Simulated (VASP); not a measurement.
Li: single point with LDA

The system is Li.

```
CELL_PARAMETERS angstrom
-1.68398 1.68398 1.68398
1.68398 -1.68398 1.68398
1.68398 1.68398 -1.68398
ATOMIC_POSITIONS crystal
Li 0.00000 0.00000 0.00000
```

```json
{
  "Program": "VASP 6.6.1",
  "Task": "single point",
  "Functional": "LDA",
  "Potentials or basis": "VASP PAW LDA potentials, release 64 (Li_sv)",
  "Cutoff": "520 eV",
  "k mesh": "8 × 8 × 8",
  "Occupations": "gaussian, width 0.1 eV",
  "Spin": "no spin polarisation"
}
```

```json
{
  "Band gap on the k mesh": "none (metal or under the smearing width)"
}
```

Levels at points of the mesh, in eV from the Fermi level:
```tsv
k point	band 1	band 2	band 3	band 4	band 5	band 6
(0.00, 0.00, 0.00)	-45.58	-3.61	14.92	14.92	14.92	20.07
(0.50, 0.00, 0.00)	-45.55	0.17	3.46	10.57	12.15	14.14
(0.50, 0.50, 0.50)	-45.53	5.60	5.60	5.60	8.07	8.07
```

Wall time 3.1 s on 1 thread of Intel(R) Xeon(R) Platinum 8259CL CPU @ 2.50GHz (Skylake/Cascade Lake), on a shared host, peak memory 0.11 GiB.
